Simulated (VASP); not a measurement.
# MgSi16C16 (a cell with a defect) in VASP: settings compared

MgSi16C16 (a cell with a defect) is run at these levels: LDA, PBE; tasks: single point.

Program: VASP 6.6.1. These are calculated values, not measurements. Logs are shortened: lines on timing, memory, paths and dates and some standing lists are left out, and cuts for length are marked.

**1. The cell of the first run**

The cell holds a defect, 33 atoms: a = 6.188 Å, b = 6.188 Å, c = 10.129 Å, α = 90.00°, β = 90.00°, γ = 120.00°.

**2. Single point, LDA**

INCAR

```
SYSTEM = MgSi16C16
PREC = Accurate ; ENCUT = 520
EDIFF = 1E-6 ; ISMEAR = -1
SIGMA = 0.01 ; LREAL = Auto
LASPH = .True. ; NELM = 120
ALGO = Normal ; ISIF = 2
LWAVE = .False. ; LCHARG = .False.
NELECT = 128.0 ; NBANDS = 87
GGA_COMPAT = .False.
```

KPOINTS

```
Automatic mesh
0
Gamma
  1 1 1
  0.25 0.25 0.25
```

POSCAR

```
MgSi16C16
1.0
    6.1879230256      0.0000000581      0.0000000000
   -3.0939615631      5.3588985078      0.0000000000
    0.0000000000      0.0000000000     10.1287833594
Si C Mg
16 16 1
Direct
    0.3457871935      0.1533559326      0.9493635858
    0.1644124288      0.3333502966      0.4359051139
   -0.0087710672     -0.0169277936      0.6786685789
   -0.0019874587      0.0010366477      0.1896458951
    0.3470682268      0.6898356851      0.9490060591
    0.1636555696      0.8328910382      0.4358030080
   -0.0072707068      0.5038817452      0.6789371028
   -0.0018578345      0.4998020813      0.1896063378
    0.8086233707      0.1515646061      0.9490988358
    0.6647398962      0.3340397426      0.4358156722
    0.4986831023     -0.0018573652      0.6824077613
    0.4973876884      0.0002920680      0.2012751084
    0.8339578576      0.6647998162      0.9360661214
    0.6644948224      0.8331748363      0.4357073765
    0.5141033114      0.5058921247      0.6786557724
    0.4969054774      0.4998328232      0.1896822791
    0.3366983582      0.1610187724      0.7504064351
    0.1636244446      0.3344088269      0.2495014746
   -0.0017904477     -0.0009792062      0.4974413901
    0.0007113936      0.0010242489     -0.0006174934
    0.3377101174      0.6716374998      0.7503326672
    0.1608967096      0.8330315749      0.2501815418
   -0.0015052878      0.4992965400      0.4975229567
    0.0006350347      0.4977561923     -0.0001297458
    0.8251449158      0.1589522053      0.7504522264
    0.6648997878      0.3369444403      0.2501747924
    0.4984214162     -0.0006340568      0.4983608332
    0.4993002751     -0.0007831013      0.0158218674
    0.8340167040      0.6633188793      0.7495135192
    0.6645908606      0.8333432049      0.2500822378
    0.4988434355      0.4997006155      0.4974220845
    0.4977131975      0.4981212424     -0.0005812142
    0.1666163451      0.3307832368      0.8354327364
```

Potentials or basis: VASP PAW LDA potentials, release 64 (Si, C, Mg).

Started as:

```
$ cat potpaw_LDA.64/Si/POTCAR potpaw_LDA.64/C/POTCAR potpaw_LDA.64/Mg/POTCAR > POTCAR
$ mpirun -np 1 vasp_std > vasp.out
```

OUTCAR:

```text
SYSTEM = MgSi16C16
   PREC = Accurate
   ENCUT = 520
   EDIFF = 1E-6
   ISMEAR = -1
   LREAL = Auto
   LASPH = .True.
   NELM = 120
   ISIF = 2
   NELECT = 128.0

 ion  position               nearest neighbor table
   1  0.346  0.153  0.949-  28 1.78  32 1.92  20 1.92  17 2.02  33 2.23   9 2.87   5 2.87  12 3.03
                            16 3.06   4 3.07  13 3.10  13 3.10
   2  0.164  0.333  0.436-  23 1.88  18 1.89  19 1.90  31 1.90   4 3.06  16 3.07   8 3.07   7 3.07
                            15 3.09   6 3.09   3 3.09  14 3.09  10 3.09  10 3.09  14 3.09   6 3.09
   3  0.991  0.983  0.679-  19 1.84  29 1.86  25 1.97  17 1.99  33 2.45  15 2.95   7 2.97   6 3.01
                            14 3.02   2 3.09  11 3.09  11 3.10  13 3.12
   4  0.998  0.001  0.190-  22 1.88  18 1.89  30 1.89  20 1.93   9 3.04   2 3.06  14 3.07   1 3.07
                             6 3.07   8 3.09  16 3.09  12 3.09  12 3.10  16 3.10   8 3.10  13 3.14
   5  0.347  0.690  0.949-  28 1.79  32 1.91  24 1.93  21 2.01  33 2.24   9 2.86   1 2.87  16 3.05
                            12 3.05   8 3.07  13 3.10  13 3.10
   6  0.164  0.833  0.436-  22 1.88  19 1.88  23 1.89  27 1.90  12 2.97   3 3.01   7 3.03   8 3.07
                             4 3.07  11 3.08  10 3.09  14 3.09   2 3.09   2 3.09  14 3.10  10 3.10
   7  0.993  0.504  0.679-  23 1.84  29 1.85  21 1.99  25 1.99  33 2.44  15 2.97   3 2.97  10 3.03
                             6 3.03   2 3.07  11 3.09  11 3.10  13 3.12
   8  0.998  0.500  0.190-  18 1.87  22 1.89  26 1.89  24 1.92   2 3.07   6 3.07  10 3.07   9 3.07
                             5 3.07   4 3.09  16 3.09  12 3.10  12 3.10  16 3.10   4 3.10  13 3.12
   9  0.809  0.152  0.949-  28 1.79  20 1.91  24 1.93  25 2.01  33 2.24   5 2.86   1 2.87   4 3.04
[... 19 lines left out ...]
  21  0.338  0.672  0.750-  11 1.88  15 1.97   7 1.99   5 2.01  33 2.02
  22  0.161  0.833  0.250-  12 1.87   4 1.88   6 1.88   8 1.89
  23  0.998  0.499  0.498-   7 1.84   2 1.88   6 1.89  10 1.89
  24  0.001  0.498  1.000-  13 1.90   8 1.92   9 1.93   5 1.93  33 2.44
  25  0.825  0.159  0.750-  11 1.88   3 1.97   7 1.99   9 2.01  33 2.02
  26  0.665  0.337  0.250-  12 1.87  16 1.88  10 1.88   8 1.89
  27  0.498  0.999  0.498-  11 1.86  14 1.89  10 1.90   6 1.90
  28  0.499  0.999  0.016-   1 1.78   9 1.79   5 1.79  12 1.88
  29  0.834  0.663  0.750-   7 1.85   3 1.86  15 1.86  13 1.89
  30  0.665  0.833  0.250-  12 1.86  14 1.88   4 1.89  16 1.89
  31  0.499  0.500  0.497-  15 1.84  10 1.88  14 1.89   2 1.90
  32  0.498  0.498  0.999-   5 1.91  13 1.91   1 1.92  16 1.93  33 2.43
  33  0.167  0.331  0.835-  17 2.01  21 2.02  25 2.02   1 2.23   9 2.24   5 2.24  20 2.42  32 2.43
                            24 2.44   7 2.44  15 2.45   3 2.45

  LATTYP: Found a hexagonal cell.
 ALAT       =     6.1879230256
 C/A-ratio  =     1.6368631797

  Lattice vectors:

 A1 = (   6.1879230256,   0.0000000581,   0.0000000000)
 A2 = (  -3.0939615631,   5.3588985078,   0.0000000000)
 A3 = (   0.0000000000,   0.0000000000,  10.1287833594)

Analysis of symmetry for initial positions (statically):
=====================================================================
 Subroutine PRICEL returns:
 Original cell was already a primitive cell.

 Routine SETGRP: Setting up the symmetry group for a
 hexagonal supercell.

 Subroutine GETGRP returns: Found  1 space group operations
 (whereof  1 operations were pure point group operations)
 out of a pool of 24 trial point group operations.

The static configuration has the point symmetry C_1 .

Analysis of symmetry for dynamics (positions and initial velocities):
=====================================================================
 Subroutine PRICEL returns:
 Original cell was already a primitive cell.

 Routine SETGRP: Setting up the symmetry group for a
 hexagonal supercell.

 Subroutine GETGRP returns: Found  1 space group operations
 (whereof  1 operations were pure point group operations)
 out of a pool of 24 trial point group operations.

[... 44 lines left out ...]
   TEBEG  =    0.0;   TEEND  =   0.0 temperature during run
   PSTRESS=    0.0 pullay stress
   NELECT =     128.0000    total number of electrons
   NUPDOWN=      -1.0000    fix difference up-down
   EMIN   =  10.00;   EMAX   =-10.00  energy-range for DOS
   EFERMI =   0.00;   METHOD = LEGACY
   ISMEAR =    -1;   SIGMA  =   0.01  broadening in eV -4-tet -1-fermi 0-gaus
   EFERMI_NEDOS =   21; number of points for ismear=-14 and -15
   IALGO  =     38    algorithm
   IMIX   =      4    mixing-type and parameters
     AMIX     =   0.40;   BMIX     =  1.00
     AMIX_MAG =   1.60;   BMIX_MAG =  1.00
  volume/ion in A,a.u.               =      10.18        68.68
  Fermi-wavevector in a.u.,A,eV,Ry     =   1.186913  2.242940 19.167379  1.408763
  Thomas-Fermi vector in A             =   2.323076
   LORBIT       =      0    0 simple, 1 ext, 2 COOP (PROOUT), +10 PAW based schemes
   GGA     = CA    functional components
   LHFCALC =     F    Hartree Fock is set to
   AEXX    =    0.0000 exact exchange contribution
   IVDW    =     0    specifies the selected vdW correction
   LEPSILON=     F    determine dielectric tensor
   LRPA    =     F    only Hartree local field effects (RPA)
 non-spin polarized calculation
  energy-cutoff  :      520.00
  volume of cell :      335.88
 maximum number of plane-waves:      9024
 NGX is ok and might be reduce to    48
   NGX = 23   NGY = 23   NGZ = 37

 number of electron     128.0000002 magnetization

 Free energy of the ion-electron system (eV)
  ---------------------------------------------------
  ext. energy  EPLUGINS =         0.00000000
  ---------------------------------------------------
  free energy    TOTEN  =      -288.56455785 eV

  energy without entropy =     -288.56455785  energy(sigma->0) =     -288.56455785

 E-fermi :   7.8589     XC(G=0): -11.5792

 val. band max:        7.5864931253   @ k =  -0.2500  -0.2500   0.2500
 cond. band min:      11.4568470024   @ k =   0.5000   0.2500   0.2500
 fundamental gap:      3.8703538771
 Fermi energy:         7.8589392862

 k-point     1 :       0.2500    0.2500    0.2500
  band No.  band energies     occupation
      1      -6.4352      2.00000
      2      -5.7568      2.00000
      3      -5.4319      2.00000
      4      -5.2700      2.00000
      5      -4.7384      2.00000
      6      -4.6352      2.00000
[... 463 lines left out ...]
     75      13.5913      0.00000
     76      13.6190      0.00000
 [bands above 76 left out]

------------------------ aborting loop because EDIFF is reached ----------------------------------------

  FORCE on cell =-STRESS in cart. coord.  units (eV):
  Direction    XX          YY          ZZ          XY          YZ          ZX
  --------------------------------------------------------------------------------------
  -------------------------------------------------------------------------------------
  Total      -28.0184540    -29.6040275    -20.2484879     -1.2670568     -0.1718706      0.1512977
  in kB     -133.6524828   -141.2159208    -96.5885088     -6.0440627     -0.8198503      0.7217141
  external PRESSURE =    -123.8189708 kB  Pullay stress =       0.0000000 kB

 VOLUME and BASIS-vectors are now :
 -----------------------------------------------------------------------------
  energy-cutoff  :      520.00
  volume of cell :      335.88
      direct lattice vectors                 reciprocal lattice vectors
     6.187923026  0.000000058  0.000000000     0.161605112  0.093302757  0.000000000
    -3.093961563  5.358898508  0.000000000    -0.000000002  0.186605511  0.000000000
     0.000000000  0.000000000 10.128783359     0.000000000  0.000000000  0.098728541

 POSITION                                       TOTAL-FORCE (eV/Angst)
 -----------------------------------------------------------------------------------
      1.66523      0.82182      9.61590        -0.080494      0.022367     -0.045795
     -0.01400      1.78639      4.41519         0.113213     -0.061682     -0.003679
      3.09206      5.26818      6.87409         0.097530      0.023183      0.041402
      6.17242      0.00556      1.92088        -0.080098      0.052976     -0.005290
      0.01331      3.69676      9.61228        -0.213321     -0.010386      0.019307
     -1.56424      4.46338      4.41415         0.091019     -0.047458     -0.005582
[... 25 lines left out ...]
      1.53864      2.66938     10.12290         0.053004     -0.037903      0.027948
      0.00758      1.77263      8.46192        -0.080891      0.055879     -0.043581
 -----------------------------------------------------------------------------------
    total drift:                                0.035820      0.009088      0.027884

  FREE ENERGIE OF THE ION-ELECTRON SYSTEM (eV)
  ---------------------------------------------------
  free  energy   TOTEN  =      -288.5645578467 eV

  energy  without entropy=     -288.5645578467  energy(sigma->0) =     -288.56455785
```

Wall time 4.7 min (1 thread of Intel Xeon 8481C, shared host); peak memory 0.4 GiB.

Results:

| Property | Result |
| --- | --- |
| Free energy | -288.5646 eV |
| Largest force | 0.214 eV/Å |

Forces on the atoms (eV/Å):
```
Si  -0.080  0.022 -0.046
Si   0.113 -0.062 -0.004
Si   0.098  0.023  0.041
Si  -0.080  0.053 -0.005
Si  -0.213 -0.010  0.019
Si   0.091 -0.047 -0.006
Si   0.013  0.008 -0.051
Si  -0.086  0.049  0.000
Si  -0.124  0.139  0.043
Si   0.102 -0.048 -0.015
Si   0.061 -0.024  0.004
Si  -0.093  0.073 -0.058
Si  -0.074  0.030 -0.019
Si   0.122 -0.053 -0.011
Si   0.036 -0.067  0.039
Si  -0.080  0.063 -0.007
C   -0.107  0.048  0.009
C    0.160 -0.104  0.002
C   -0.091  0.031  0.039
C    0.044 -0.029  0.026
C   -0.097 -0.030  0.020
C    0.187 -0.076  0.014
C   -0.103  0.043  0.048
C    0.118 -0.059 -0.108
C   -0.002  0.143  0.023
C    0.150 -0.125  0.018
C   -0.096  0.051  0.026
C    0.135 -0.090 -0.055
C   -0.164  0.093 -0.033
C    0.170 -0.102  0.021
C   -0.082  0.039  0.041
C    0.053 -0.038  0.028
Mg  -0.081  0.056 -0.044
```

Levels at points of the mesh, in eV from the Fermi level:
```csv
k point,band 60,band 61,band 62,band 63,band 64,band 65,band 66,band 67,band 68,band 69
"(0.25, 0.25, 0.25)",-1.16,-0.84,-0.81,-0.61,-0.27,3.62,3.84,4.01,4.08,4.24
```

Caveat: the k points lie up to 0.59 Å⁻¹ apart; the cell carries a net charge on a neutralising background, which shifts energy and pressure; the cell is charged against a uniform background, so pressure and absolute levels hang on convention.

**3. Single point, PBE**

INCAR

```
SYSTEM = MgSi16C16
PREC = Accurate
ENCUT = 520
EDIFF = 1E-6
ISMEAR = -1
SIGMA = 0.01
LREAL = Auto
LASPH = .TRUE.
NELM = 120
ALGO = Normal
ISIF = 2
LWAVE = .FALSE.
LCHARG = .FALSE.
GGA = PE
NBANDS = 87
GGA_COMPAT = .FALSE.
```

KPOINTS

```
Automatic mesh
0
G
  1 1 1
  0 0 0
```

POSCAR

```
MgSi16C16
1.0
    6.1879230256      0.0000000581      0.0000000000
   -3.0939615631      5.3588985078      0.0000000000
    0.0000000000      0.0000000000     10.1287833594
Si C Mg
16 16 1
Direct
    0.3509042101      0.1565752478      0.9407411294
    0.1706436521      0.3308030473      0.4348657670
   -0.0162527615     -0.0072929363      0.6757309120
    0.0067798201     -0.0038940263      0.1857704515
    0.3554098882      0.6979417687      0.9455625874
    0.1697119734      0.8294441264      0.4352763627
   -0.0158090485      0.5135913773      0.6780797043
    0.0060544774      0.4942879951      0.1860119449
    0.8057120022      0.1492163783      0.9453073809
    0.6716063151      0.3316236053      0.4349967109
    0.4917244356      0.0079301445      0.6815795225
    0.5047126329     -0.0049778147      0.1990709835
    0.8374166289      0.6679451254      0.9334509581
    0.6711857779      0.8309067621      0.4339795677
    0.5074809774      0.5158156309      0.6754707350
    0.5043349179      0.4940659125      0.1860159282
    0.3289722018      0.1731697600      0.7488217083
    0.1716526373      0.3287109218      0.2483107464
    0.0043025611     -0.0041429546      0.4936511720
    0.0067780988      0.0031763842     -0.0002928936
    0.3285895210      0.6861136843      0.7526876910
    0.1686749044      0.8265796085      0.2498423913
    0.0040168199      0.4959415090      0.4959134182
    0.0063697071      0.4981419130     -0.0000984567
    0.8145726476      0.1708485584      0.7530379892
    0.6735415039      0.3314323979      0.2495115050
    0.5045222871     -0.0034330757      0.4961800764
    0.5012444059      0.0027377213      0.0178740559
    0.8250657700      0.6759152456      0.7497963671
    0.6731187394      0.8275970935      0.2485869175
    0.5053456819      0.4974588958      0.4934341746
    0.5021883835      0.4995794882     -0.0001878760
    0.1618147490      0.3405625257      0.8323183430
```

Potentials or basis: VASP PAW PBE potentials, release 64 (Si, C, Mg).

Started as:

```
$ cat potpaw_PBE.64/Si/POTCAR potpaw_PBE.64/C/POTCAR potpaw_PBE.64/Mg/POTCAR > POTCAR
$ mpirun -np 1 vasp_gam > vasp.out
```

Wall time 65 s (1 thread of Intel Xeon 8481C, shared host); peak memory 0.41 GiB.

Results (log left out):

- Free energy: -215.1625 eV
- Pressure: 10.7 GPa
- Largest force: 1.401 eV/Å

Forces on the atoms (eV/Å):
```
Si  -0.439  0.232  1.310
Si   0.100 -0.099  0.074
Si   0.462  0.312  0.370
Si  -0.063  0.230  0.647
Si  -0.217 -0.356  1.187
Si   0.090 -0.305 -0.135
Si   0.199 -0.028  0.184
Si  -0.044  0.103  0.668
Si   0.147  0.288  1.176
Si   0.269  0.021 -0.106
Si   0.056  0.069  0.550
Si  -0.182  0.114  0.495
Si  -0.345  0.104  1.107
Si   0.285 -0.207 -0.251
Si   0.009 -0.408  0.378
Si  -0.216 -0.002  0.574
C   -0.696  0.379 -0.619
C    0.364 -0.211 -0.317
C   -0.439  0.143  0.145
C   -0.060 -0.231 -1.152
C   -0.033 -0.525 -0.464
C    0.525 -0.132 -0.230
C   -0.373  0.273  0.206
C    0.232 -0.171 -1.276
C    0.376  0.301 -0.492
C    0.377 -0.384 -0.200
C   -0.338  0.214 -0.113
C    0.196 -0.136 -1.145
C   -0.301  0.125 -1.279
C    0.206 -0.087 -0.323
C   -0.301  0.314  0.147
C    0.192  0.073 -1.135
Mg  -0.039 -0.013  0.020
```

Stress tensor (GPa, compression positive):
```
13.61  1.54  0.27
 1.54 15.25 -0.24
 0.27 -0.24  3.28
```

Levels at points of the mesh, in eV from the Fermi level:
```
           k point  band 61  band 62  band 63  band 64  band 65  band 66  band 67  band 68  band 69  band 70
(0.00, 0.00, 0.00)    -2.22    -1.79    -1.62    -1.53    -0.07     0.07     0.09     0.17     0.25     0.50
```

Caveat: the k points lie up to 1.17 Å⁻¹ apart, too coarse for converged energies, forces and pressures.

**4. Single point, PBE**

INCAR

```
SYSTEM = MgSi16C16
ALGO = Normal ; EDIFF = 1E-6
ENCUT = 520 ; GGA = PE
GGA_COMPAT = .FALSE. ; ISIF = 2
ISMEAR = 0 ; LASPH = .TRUE.
LCHARG = .FALSE. ; LREAL = Auto
LWAVE = .FALSE. ; NBANDS = 87
NELECT = 128.0 ; NELM = 120
PREC = Accurate ; SIGMA = 0.01
```

KPOINTS

```
Automatic mesh
0
Gamma
  1 1 1
  0.25 0.25 0.25
```

POSCAR

```
MgSi16C16
1.0
    6.1879230296      0.0000000560      0.0000000000
   -3.0939615633      5.3588985123      0.0000000000
    0.0000000000      0.0000000000     10.1287833600
Si C Mg
16 16 1
Direct
    0.3457871935      0.1533559326      0.9493635858
    0.1644124288      0.3333502966      0.4359051139
   -0.0087710672     -0.0169277936      0.6786685789
   -0.0019874587      0.0010366477      0.1896458951
    0.3470682268      0.6898356851      0.9490060591
    0.1636555696      0.8328910382      0.4358030080
   -0.0072707068      0.5038817452      0.6789371028
   -0.0018578345      0.4998020813      0.1896063378
    0.8086233707      0.1515646061      0.9490988358
    0.6647398962      0.3340397426      0.4358156722
    0.4986831023     -0.0018573652      0.6824077613
    0.4973876884      0.0002920680      0.2012751084
    0.8339578576      0.6647998162      0.9360661214
    0.6644948224      0.8331748363      0.4357073765
    0.5141033114      0.5058921247      0.6786557724
    0.4969054774      0.4998328232      0.1896822791
    0.3366983582      0.1610187724      0.7504064351
    0.1636244446      0.3344088269      0.2495014746
   -0.0017904477     -0.0009792062      0.4974413901
    0.0007113936      0.0010242489     -0.0006174934
    0.3377101174      0.6716374998      0.7503326672
    0.1608967096      0.8330315749      0.2501815418
   -0.0015052878      0.4992965400      0.4975229567
    0.0006350347      0.4977561923     -0.0001297458
    0.8251449158      0.1589522053      0.7504522264
    0.6648997878      0.3369444403      0.2501747924
    0.4984214162     -0.0006340568      0.4983608332
    0.4993002751     -0.0007831013      0.0158218674
    0.8340167040      0.6633188793      0.7495135192
    0.6645908606      0.8333432049      0.2500822378
    0.4988434355      0.4997006155      0.4974220845
    0.4977131975      0.4981212424     -0.0005812142
    0.1666163451      0.3307832368      0.8354327364
```

Started as:

```
$ cat potpaw_PBE.64/Si/POTCAR potpaw_PBE.64/C/POTCAR potpaw_PBE.64/Mg/POTCAR > POTCAR
$ mpirun -np 1 vasp_std > vasp.out
```

Wall time 5.9 min (1 thread of Intel Xeon 8481C, shared host); peak memory 0.49 GiB.

It converged, with:

```yaml
Free_energy: -262.3777 eV
Largest_force: 0.224 eV/Å
```

Forces in eV/Å, atoms in the order of the input:
```
Si  -0.036 -0.003 -0.044
Si   0.117 -0.064  0.003
Si   0.101  0.012  0.029
Si  -0.084  0.058 -0.004
Si  -0.218  0.044  0.021
Si   0.097 -0.048  0.003
Si   0.008  0.011 -0.063
Si  -0.088  0.050  0.002
Si  -0.174  0.116  0.046
Si   0.106 -0.053 -0.006
Si   0.062 -0.025  0.003
Si  -0.097  0.075 -0.018
Si  -0.078  0.032 -0.021
Si   0.123 -0.053 -0.003
Si   0.048 -0.064  0.027
Si  -0.086  0.064 -0.005
C   -0.030  0.003 -0.022
C    0.163 -0.106  0.002
C   -0.094  0.045  0.007
C    0.049 -0.057  0.047
C   -0.100  0.063 -0.010
C    0.178 -0.085  0.000
C   -0.098  0.040  0.017
C    0.102 -0.049 -0.092
C   -0.084  0.099 -0.006
C    0.154 -0.113  0.004
C   -0.099  0.053  0.012
C    0.137 -0.091  0.004
C   -0.165  0.093  0.009
C    0.187 -0.111  0.006
C   -0.096  0.035  0.010
C    0.080 -0.027  0.048
Mg  -0.083  0.055 -0.005
```

Levels at points of the mesh, in eV from the Fermi level:
```
           k point  band 61  band 62  band 63  band 64  band 65  band 66  band 67  band 68
(0.25, 0.25, 0.25)    -0.62    -0.60    -0.40    -0.06     3.92     4.14     4.30     4.36
```

Caveat: the k points lie up to 0.59 Å⁻¹ apart; the cell carries a net charge on a neutralising background, which shifts energy and pressure; the cell is charged against a uniform background, so pressure and absolute levels hang on convention.
